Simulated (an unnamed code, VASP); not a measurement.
## BaS in two plane-wave programs

Aim: how closely do two programs agree when they are given the same cell, functional and k mesh? The cell is taken from a series of runs on this material, whose earlier steps may have relaxed or scaled it; both programs get it as it stands.

Program: the unnamed code. Level of theory: plane waves, with VASP 6.6.1 beside it; single point at PBEsol. Results are calculated unless marked as measured.

## Step 1: Set-up

The structure is cubic, space group Fm-3m (No. 225). Conventional cell: a = 6.362 Å, b = 6.362 Å, c = 6.362 Å, α = 90.00°, β = 90.00°, γ = 90.00°. Ba has 6 S at 3.18 Å nearest. S has 6 Ba at 3.18 Å nearest. Farther neighbours and most contacts between anions are not listed.

Coordinates:

```cif
data_structure
_symmetry_space_group_name_H-M 'P 1'
_symmetry_Int_Tables_number 1
_cell_length_a 4.4987
_cell_length_b 4.4987
_cell_length_c 4.4987
_cell_angle_alpha 60.000
_cell_angle_beta 60.000
_cell_angle_gamma 60.000
_cell_volume 64.38
loop_
_atom_site_label
_atom_site_type_symbol
_atom_site_fract_x
_atom_site_fract_y
_atom_site_fract_z
_atom_site_occupancy
Ba1 Ba 0.00000 0.00000 0.00000 1
S2 S 0.50000 0.50000 0.50000 1
```

## Step 2: VASP: single point, PBEsol

With cell and atoms fixed, the geometry can't cause a difference; cores, projectors, grids and the points listed under the comparison can.

Lines of VASP's logs that name or quote its potential files are left out.

File INCAR:

```
SYSTEM = BaS
PREC = Accurate
ENCUT = 520
EDIFF = 1E-06
NELM = 100
ISMEAR = 0
SIGMA = 0.03
LREAL = .FALSE.
ALGO = Normal
GGA = PS
NBANDS = 14
LORBIT = 11
LWAVE = .FALSE.
LCHARG = .FALSE.
KPAR = 2
ISIF = 2
```

File POSCAR:

```
BaS
1.0
    0.0000000000      3.1810867000      3.1810867000
    3.1810867000      0.0000000000      3.1810867000
    3.1810867000      3.1810867000      0.0000000000
Ba S
1 1
Direct
    0.0000000000      0.0000000000      0.0000000000
    0.5000000000      0.5000000000      0.5000000000
```

File KPOINTS:

```
Automatic mesh
0
Gamma
6 6 6
0 0 0
```

PAW data sets: Ba_sv_GW and S_GW (PBE family, release 64).

Launch:

```console
mpirun -np 2 vasp_std
```

Numbers of over 12 decimals in the logs are rounded to 6 here.

The log of the run:

```text
[banner, memory and clock lines left out]
running    2 mpi-ranks, on    1 nodes
 distrk:  each k-point on    1 cores,    2 groups
 distr:  one band on    1 cores,    1 groups

 POSCAR found type information on POSCAR BaS
 POSCAR found :  2 types and       2 ions
|                                                                             |
|               ----> ADVICE to this user running VASP <----                  |
|                                                                             |
|     You enforced a specific xc type in the INCAR file but a different       |
|     [... a line on the potential file left out ...]
|     I HOPE YOU KNOW WHAT YOU ARE DOING!                                     |
|                                                                             |

 LDA part: xc-table for (Slater+PW92), standard interpolation
 POSCAR, INCAR and KPOINTS ok, starting setup
 FFT: planning ... GRIDC
 FFT: planning ... GRID_SOFT
 FFT: planning ... GRID
 WAVECAR not read
 entering main loop
       N       E                     dE             d eps       ncg     rms          rms(c)
DAV:   1     0.133857537783E+03    0.13386E+03   -0.61177E+03   448   0.102E+03
DAV:   2     0.384343962939E+01   -0.13001E+03   -0.12234E+03   576   0.299E+02
DAV:   3    -0.125602472341E+02   -0.16404E+02   -0.15774E+02   800   0.101E+02
DAV:   4    -0.129863031371E+02   -0.42606E+00   -0.42501E+00   754   0.198E+01
DAV:   5    -0.129921677003E+02   -0.58646E-02   -0.58620E-02   636   0.184E+00    0.402E+00
DAV:   6    -0.121807111777E+02    0.81146E+00   -0.13650E+00   618   0.712E+00    0.170E+00
DAV:   7    -0.121610813754E+02    0.19630E-01   -0.46680E-01   762   0.491E+00    0.162E+00
DAV:   8    -0.121598869416E+02    0.11944E-02   -0.39024E-02   616   0.121E+00    0.674E-01
DAV:   9    -0.121598569024E+02    0.30039E-04   -0.67882E-03   640   0.810E-01    0.894E-02
DAV:  10    -0.121599673060E+02   -0.11040E-03   -0.96320E-04   714   0.191E-01    0.301E-02
DAV:  11    -0.121600389938E+02   -0.71688E-04   -0.13124E-04   628   0.114E-01    0.769E-03
DAV:  12    -0.121600377656E+02    0.12282E-05   -0.13833E-05   710   0.363E-02    0.443E-03
DAV:  13    -0.121600376947E+02    0.70938E-07   -0.20710E-06   570   0.119E-02
   1 F= -.12160038E+02 E0= -.12160038E+02  d E =-.862860E-21
```

Hardware: 2 MPI ranks of AMD EPYC 7R43 (Zen 3), shared host.

From OUTCAR (step 2):

```text
ion  position               nearest neighbor table
   1  0.000  0.000  0.000-
   2  0.500  0.500  0.500-

  LATTYP: Found a face centered cubic cell.
 ALAT       =     6.3621734000

 Subroutine GETGRP returns: Found 48 space group operations
 (whereof 48 operations were pure point group operations)

The static configuration has the point symmetry O_h .

 Found     16 irreducible k-points:

   k-points           NKPTS =     16   k-points in BZ     NKDIM =     16   number of bands    NBANDS=     14

   dimension x,y,z NGX =    36 NGY =   36 NGZ =   36
   dimension x,y,z NGXF=    72 NGYF=   72 NGZF=   72

   ENCUT  =  520.0 eV  38.22 Ry    6.18 a.u.   8.36  8.36  8.36*2*pi/ulx,y,z

   NELECT =      16.0000    total number of electrons

 k-points in reciprocal lattice and weights: Automatic mesh
   0.00000000  0.00000000  0.00000000       0.005
   0.16666667  0.00000000  0.00000000       0.037
   0.33333333  0.00000000  0.00000000       0.037
   0.50000000  0.00000000  0.00000000       0.019
   0.16666667  0.16666667  0.00000000       0.028
   0.33333333  0.16666667  0.00000000       0.111
   0.50000000  0.16666667  0.00000000       0.111
  -0.33333333  0.16666667  0.00000000       0.111
  -0.16666667  0.16666667  0.00000000       0.056
[...]
-0.33333333  0.33333333  0.16666667       0.111
  -0.33333333  0.50000000  0.16666667       0.056

 average (electrostatic) potential at core
       1 -81.4377       2 -89.3590

 E-fermi :   3.1756

 k-point     1 :       0.0000    0.0000    0.0000
  band No.  band energies     occupation
    ...
      4      -7.9261      2.00000
      5      -7.3130      2.00000
      6       2.9856      2.00000
      7       2.9856      2.00000
      8       2.9856      2.00000
      9       6.5456      0.00000
     10       6.8698      0.00000
     11       6.8698      0.00000
     12       6.8698      0.00000
     13       7.8310      0.00000
    ...

 k-point     2 :       0.1667    0.0000    0.0000
  band No.  band energies     occupation
    ...
      4      -7.9364      2.00000
      5      -6.7733      2.00000
      6       2.3317      2.00000
      7       2.6558      2.00000
      8       2.6558      2.00000
      9       6.8516      0.00000
     10       7.2657      0.00000
     11       7.2657      0.00000
     12       7.5411      0.00000
     13       8.5815      0.00000
    ...

 k-point     3 :       0.3333    0.0000    0.0000
  band No.  band energies     occupation
    ...
      4      -7.9568      2.00000
      5      -6.1974      2.00000
      6       1.4178      2.00000
      7       2.1443      2.00000
      8       2.1443      2.00000
      9       7.3486      0.00000
     10       8.3386      0.00000
     11       8.3386      0.00000
     12       9.0242      0.00000
     13      10.2713      0.00000
    ...

  Total       -0.2642323     -0.2642323     -0.2642323      0.0000000      0.0000000      0.0000000
  in kB       -6.5756682     -6.5756682     -6.5756682      0.0000000      0.0000000      0.0000000
  external PRESSURE =      -6.5756682 kB  Pullay stress =       0.0000000 kB

  energy-cutoff  :      520.00
  volume of cell :       64.38
      direct lattice vectors                 reciprocal lattice vectors
     0.000000000  3.181086700  3.181086700    -0.157178992  0.157178992  0.157178992
     3.181086700  0.000000000  3.181086700     0.157178992 -0.157178992  0.157178992
     3.181086700  3.181086700  0.000000000     0.157178992  0.157178992 -0.157178992

 POSITION                                       TOTAL-FORCE (eV/Angst)
 -----------------------------------------------------------------------------------
      0.00000      0.00000      0.00000        -0.000000      0.000000      0.000000
      3.18109      3.18109      3.18109         0.000000     -0.000000     -0.000000
 -----------------------------------------------------------------------------------
    total drift:                                0.000000      0.000000      0.000000

  FREE ENERGIE OF THE ION-ELECTRON SYSTEM (eV)
  ---------------------------------------------------
  free  energy   TOTEN  =       -12.1600376947 eV

  energy  without entropy=      -12.1600376947  energy(sigma->0) =      -12.16003769

 total charge
# of ion       s       p       d       f       tot
--------------------------------------------------
    1        1.824   4.531   0.115   0.014   6.484
    2        1.306   2.377   0.004   0.000   3.686
--------------------------------------------------
tot          3.130   6.907   0.119   0.014  10.170

[... 3 further parts left out ...]
```

The run ends at a pressure of -0.66 GPa.

## Step 3: unnamed code: single point, PBEsol

The unnamed code runs on its default PAW (the set named soft_2) files.

The same cell, functional, mesh and smearing now go to the unnamed code, which takes its cutoff from its data sets.

File input.yaml:

```yaml
crystal:
  lattice:
    - [0.0, 3.1810867, 3.1810867]
    - [3.1810867, 0.0, 3.1810867]
    - [3.1810867, 3.1810867, 0.0]
  atoms:
    - { symbol: Ba, position: [0.0, 0.0, 0.0] }
    - { symbol: S, position: [0.5, 0.5, 0.5] }
hamiltonian:
  xc: pbesol
  pseudopotentials: { kind: paw }
kpoints:
  mp_grid: { grid: [6, 6, 6] }
scf:
  occupations: { method: gaussian, width: 0.03 }
  n_extra_bands: 4
output:
  forces: true
  stress: true
  eigenvalues: true
  write_density: true
  write_potential: true
  elf: true
  volumetric_format: npy
```

Launch:

```console
dft run input.yaml --threads 4 --pin off --max-ram 9216MiB --backend cpu --events-out ev --progress --plain --runs-dir out
```

The log of the run:

```text
scf.n_extra_bands = 4 over 8 filled bands (N_el = 16.0): the run solves 12 bands
Engine: dft, x86_64-unknown-linux-gnu
Pseudopotentials: kind: paw
Pseudopotential: Ba, paw, valence charge 10, recommended cutoff 420 eV (normal), Ba.paw
Pseudopotential: S, paw, valence charge 6, recommended cutoff 420 eV (normal), S.paw
Functional definition: PBEsol
  exchange = pbesol_x
  correlation = pbesol_c
Crystal: 2 atoms, lattice volume = 64.381 Å³
Basis set: ecut = 420 eV, 1243 PW (Γ), exchange–correlation on 64×64×64 points (8 copies of the dense FFT grid, shifted against one another)
Bands: 12, of which v1, the nominal top of the filled ones, is band 8 counted from 1 (7 counted from 0)
Symmetry: 48 space group operations
Space group: Fm-3m (ITA 225), of the structure as read, at distance tolerance 4.0e-5 Å
k-points: 16 of 216
Non-local potential: Ba, projectors of the file, l = 0: 3, l = 1: 2, l = 2: 2, l = 3: 2
Non-local potential: S, projectors of the file, l = 0: 2, l = 1: 2, l = 2: 2
PAW form: soft (Blöchl's): semilocal exchange-correlation on the pseudo side does not see the compensation charge
PAW frozen core: Ba, regenerated for the run's functional, and the local potential with it (the file was generated under x = pbe(κ = 0.804, μ = 0.219515), c = pbe(β = 0.066725))
PAW frozen core: S, regenerated for the run's functional, and the local potential with it (the file was generated under x = pbe(κ = 0.804, μ = 0.219515), c = pbe(β = 0.066725))
PAW one-centre angular grid: Ba, 194 points (default); XC on 64 Gauss nodes
PAW one-centre angular grid: S, 110 points (default); XC on 64 Gauss nodes
Initial density: superposition of atomic densities (neutral atoms: chi_scale 0, normalization atom), corrected by the library's trained network
Initial wavefunctions: pseudopotential atomic-orbital guess
Functional: x = pbesol(κ = 0.804, μ = 0.123457), c = pbesol(β = 0.046)
SCF iter   1: F=—  HF=-6751.804526 eV  |F-HF|=—  |Δ(HF+E_count)|=         —  Δρ=4.46e-3  dr2=2.82e-2  ethr=1.77e-3  ⟨swp⟩=9.2  Hψ=1575  notcnv=0
preconditioner: auto → none  [insulator: Δε(μ)=1.932 eV  Ē_g=11.834 eV  σ=0.030 eV  W_gap=1.00  n_scr=14 (ndim 8)  ℏωp=17.3 eV  f_vac=0.000  D(μ)=0.00/eV (n_scr^D=0)  ε∞_Penn≈3.1]
SCF iter   2: F=—  HF=-6751.796877 eV  |F-HF|=—  |Δ(HF+E_count)|=   7.65e-3  Δρ=1.77e-3  dr2=2.84e-3  ethr=1.76e-4  ⟨swp⟩=3.1  Hψ=501  notcnv=0
SCF iter   3: F=—  HF=-6751.796023 eV  |F-HF|=—  |Δ(HF+E_count)|=   8.54e-4  Δρ=5.63e-4  dr2=1.75e-4  ethr=1.78e-5  ⟨swp⟩=2.1  Hψ=295  notcnv=0
SCF iter   4: F=—  HF=-6751.796037 eV  |F-HF|=—  |Δ(HF+E_count)|=   1.40e-5  Δρ=7.27e-5  dr2=2.57e-6  ethr=1.09e-6  ⟨swp⟩=2.1  Hψ=307  notcnv=0
SCF iter   5: F=—  HF=-6751.796030 eV  |F-HF|=—  |Δ(HF+E_count)|=   6.65e-6  Δρ=3.31e-5  dr2=1.21e-6  ethr=1.61e-8  ⟨swp⟩=2.1  Hψ=306  notcnv=0
SCF iter   6: F=—  HF=-6751.796029 eV  |F-HF|=—  |Δ(HF+E_count)|=   3.72e-7  Δρ=1.04e-5  dr2=1.23e-7  ethr=7.57e-9  ⟨swp⟩=2.6  Hψ=280  notcnv=0
SCF iter   7: F=-6751.796029 eV  HF=-6751.796029 eV  |F-HF|=2.07e-9  |Δ(HF+E_count)|=   3.84e-8  Δρ=1.59e-6  dr2=2.97e-9  ethr=6.25e-10  ⟨swp⟩=8.1  Hψ=1138  notcnv=0
SCF 1 converged in 7 iterations: F = -6751.796029 eV  dr2 = 2.97e-9
  greatest PAW one-centre occupation: 0.955 electrons in one spin orbital (limit 2), on the Ba atom at site 0 (counted from 0), in its partial waves of l = 0
SCF converged after 7 iterations
Free energy (F): -6751.796029 eV
Harris-Foulkes:  -6751.796029 eV  (|F-HF|=2.07e-9)
Internal energy: -6751.796029 eV  (E = F + TS)
E sigma→0 (E₀):  -6751.796029 eV
Fermi energy:    6.819752 eV
--- Per-component energies (eV) ---
  E_band       = -50.514897
  E_kinetic    = 276.116602
  E_local      = -398.013501  (includes V_loc(G=0)·N_el)
  E_nonlocal   = 86.705474
  E_hartree    = 125.460293
  E_xc         = -264.031402
  E_vxc        = -224.316159  (∫ρ·V_xc dr)
  E_paw        = -5724.624680  (= ΣΔE_a)
  E_vpaw       = -41.928816  (= ΣTr[D̂ρ^β])
  E_aug_tail   = -0.000000  (compensation charges beyond the density's cutoff)
  E_ewald      = -853.622199
  E_core_change = 0.213382  (= ΣΔE_core)
  E_smearing   = -0.000000  (= −TS)
  E_closure    = -0.000000  (closes the sum)
  Σ components = -6751.796029   (vs F -6751.796029, Δ=0.00e0)
--- Forces (eV/Å), atoms counted from 1 ---
  atom   1  Ba    -0.00000000     0.00000000    -0.00000000
  atom   2  S      0.00000000     0.00000000     0.00000000
  max |Σ_I F_I| component: 8.02e-30 eV/Å
--- Stress (GPa, compression-positive) ---
       -0.644001      -0.000000      -0.000000
       -0.000000      -0.644001       0.000000
       -0.000000      -0.000000      -0.644001
  P = ⅓ Tr σ = -0.6440 GPa (-6.440 kbar)
--- Band table (eV; the first three rows and the last of 16) ---
  k-point 0: bands = [... 4 lower, -4.5089, 5.7889, 5.7889, 5.7889, 9.3473, 9.6733, 9.6733, 9.6733]
  k-point 1: bands = [... 4 lower, -3.9698, 5.1353, 5.4595, 5.4595, 9.6546, 10.0688, 10.0688, 10.3427]
  k-point 2: bands = [... 4 lower, -3.3941, 4.2219, 4.9482, 4.9482, 10.1509, 11.1403, 11.1403, 11.8264]
  k-point 15: bands = [... 4 lower, -3.9377, 4.9144, 5.3275, 5.4525, 8.9290, 11.2317, 12.0497, 12.8179]
```

The job ended after 0.4 s (4 threads of Intel Xeon Platinum 8559C (Emerald Rapids), shared host; peak memory 0.4 GiB).

The run ends at a pressure of -0.64 GPa.

## Step 4: Comparison

Known differences besides the PAW data sets themselves: the cutoff is 420 eV in the unnamed code and 520 eV in VASP; the unnamed code makes its cores anew for this functional, VASP keeps those of its PBE data sets; VASP leaves aspherical gradient terms in its spheres out (LASPH is not set), the unnamed code keeps them. Total energies have different zeros and are not compared.

Both answers:

| quantity | unnamed code | VASP | difference |
| --- | --- | --- | --- |
| pressure (GPa) | -0.64 | -0.66 | +0.01 |
| gap on the k mesh (eV) | 2.062 | 2.061 | +0.001 |

## Step 5: Looking for the cause

How far does this hang on the set-up? Further runs change one program's set-up at a time, as the table lists.

| run | difference in gap on the k mesh (eV) |
| --- | --- |
| as above | 8.3e-4 |
| VASP with the data sets Ba_sv and S_h and a cutoff of 650 eV | 0.10 |

## Step 6: Outcome

```yaml
difference_in_gap_on_the_k_mesh_single_point_pbesol: 8.3e-4 eV
```

In words: The difference in gap on the k mesh is 8.3e-4 eV (single point, PBEsol), within the 0.08 eV picked in this series as the mark of a large difference. For single point, PBEsol: no further run halves the difference in gap on the k mesh (one raises it to 0.10 eV). How closely two codes agree says nothing of how well the functional describes the real material.

[Lines on the potential files, build, host, timing and source positions are cut from VASP's logs without a mark.]

[Logs are printed without paths, hosts, clocks, repeated set-up lines and the standing remarks that a program may print on its own settings, such as how far it seeks lower states.]

[Hosts, paths, dates, database ids (printed as entryN), source tags and the programs' standing remarks are cut or masked in the printed files.]
